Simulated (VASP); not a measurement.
A run of VASP 6.6.1:

Contents of INCAR:

```
SYSTEM = CoRe
PREC = Accurate
ENCUT = 520
EDIFF = 1E-7
ISMEAR = -1
SIGMA = 0.05
LREAL = .False.
LASPH = .True.
NELM = 120
ALGO = Normal
ISIF = 2
LWAVE = .False.
LCHARG = .True.
ISPIN = 2
MAGMOM = 1 2
LORBIT = 11
LMAXMIX = 4
GGA = PE
LELF = .True.
LVHAR = .True.
NBANDS = 19
```

File KPOINTS:

```
regular mesh
0
Gamma
  11 11 7
  0 0 0
```

POSCAR

```
CoRe
1.0
    2.6833439384      0.0000000000      0.0000000000
   -1.3416719692      2.3238440178      0.0000000000
    0.0000000000      0.0000000000      4.1519930000
Re Co
1 1
Direct
    0.3314880000      0.6762370000      0.5099920000
    0.0167570000     -0.0065930000     -0.0093280000
```

Potentials or basis: VASP PAW PBE potentials, release 64 (Re, Co).

The run is started by

```bash
$ cat potpaw_PBE.64/Re/POTCAR potpaw_PBE.64/Co/POTCAR > POTCAR
$ mpirun -np 1 vasp_std > vasp.out
```

Hardware: 1 thread of Intel(R) Xeon(R) Platinum 8375C CPU @ 2.90GHz (Ice Lake), on a shared host.

Estimate the wall time of this run.

Wall time 11 min on 1 thread of Intel(R) Xeon(R) Platinum 8375C CPU @ 2.90GHz (Ice Lake), on a shared host, peak memory 0.42 GiB. Counts: scf iterations 16, k points 424.
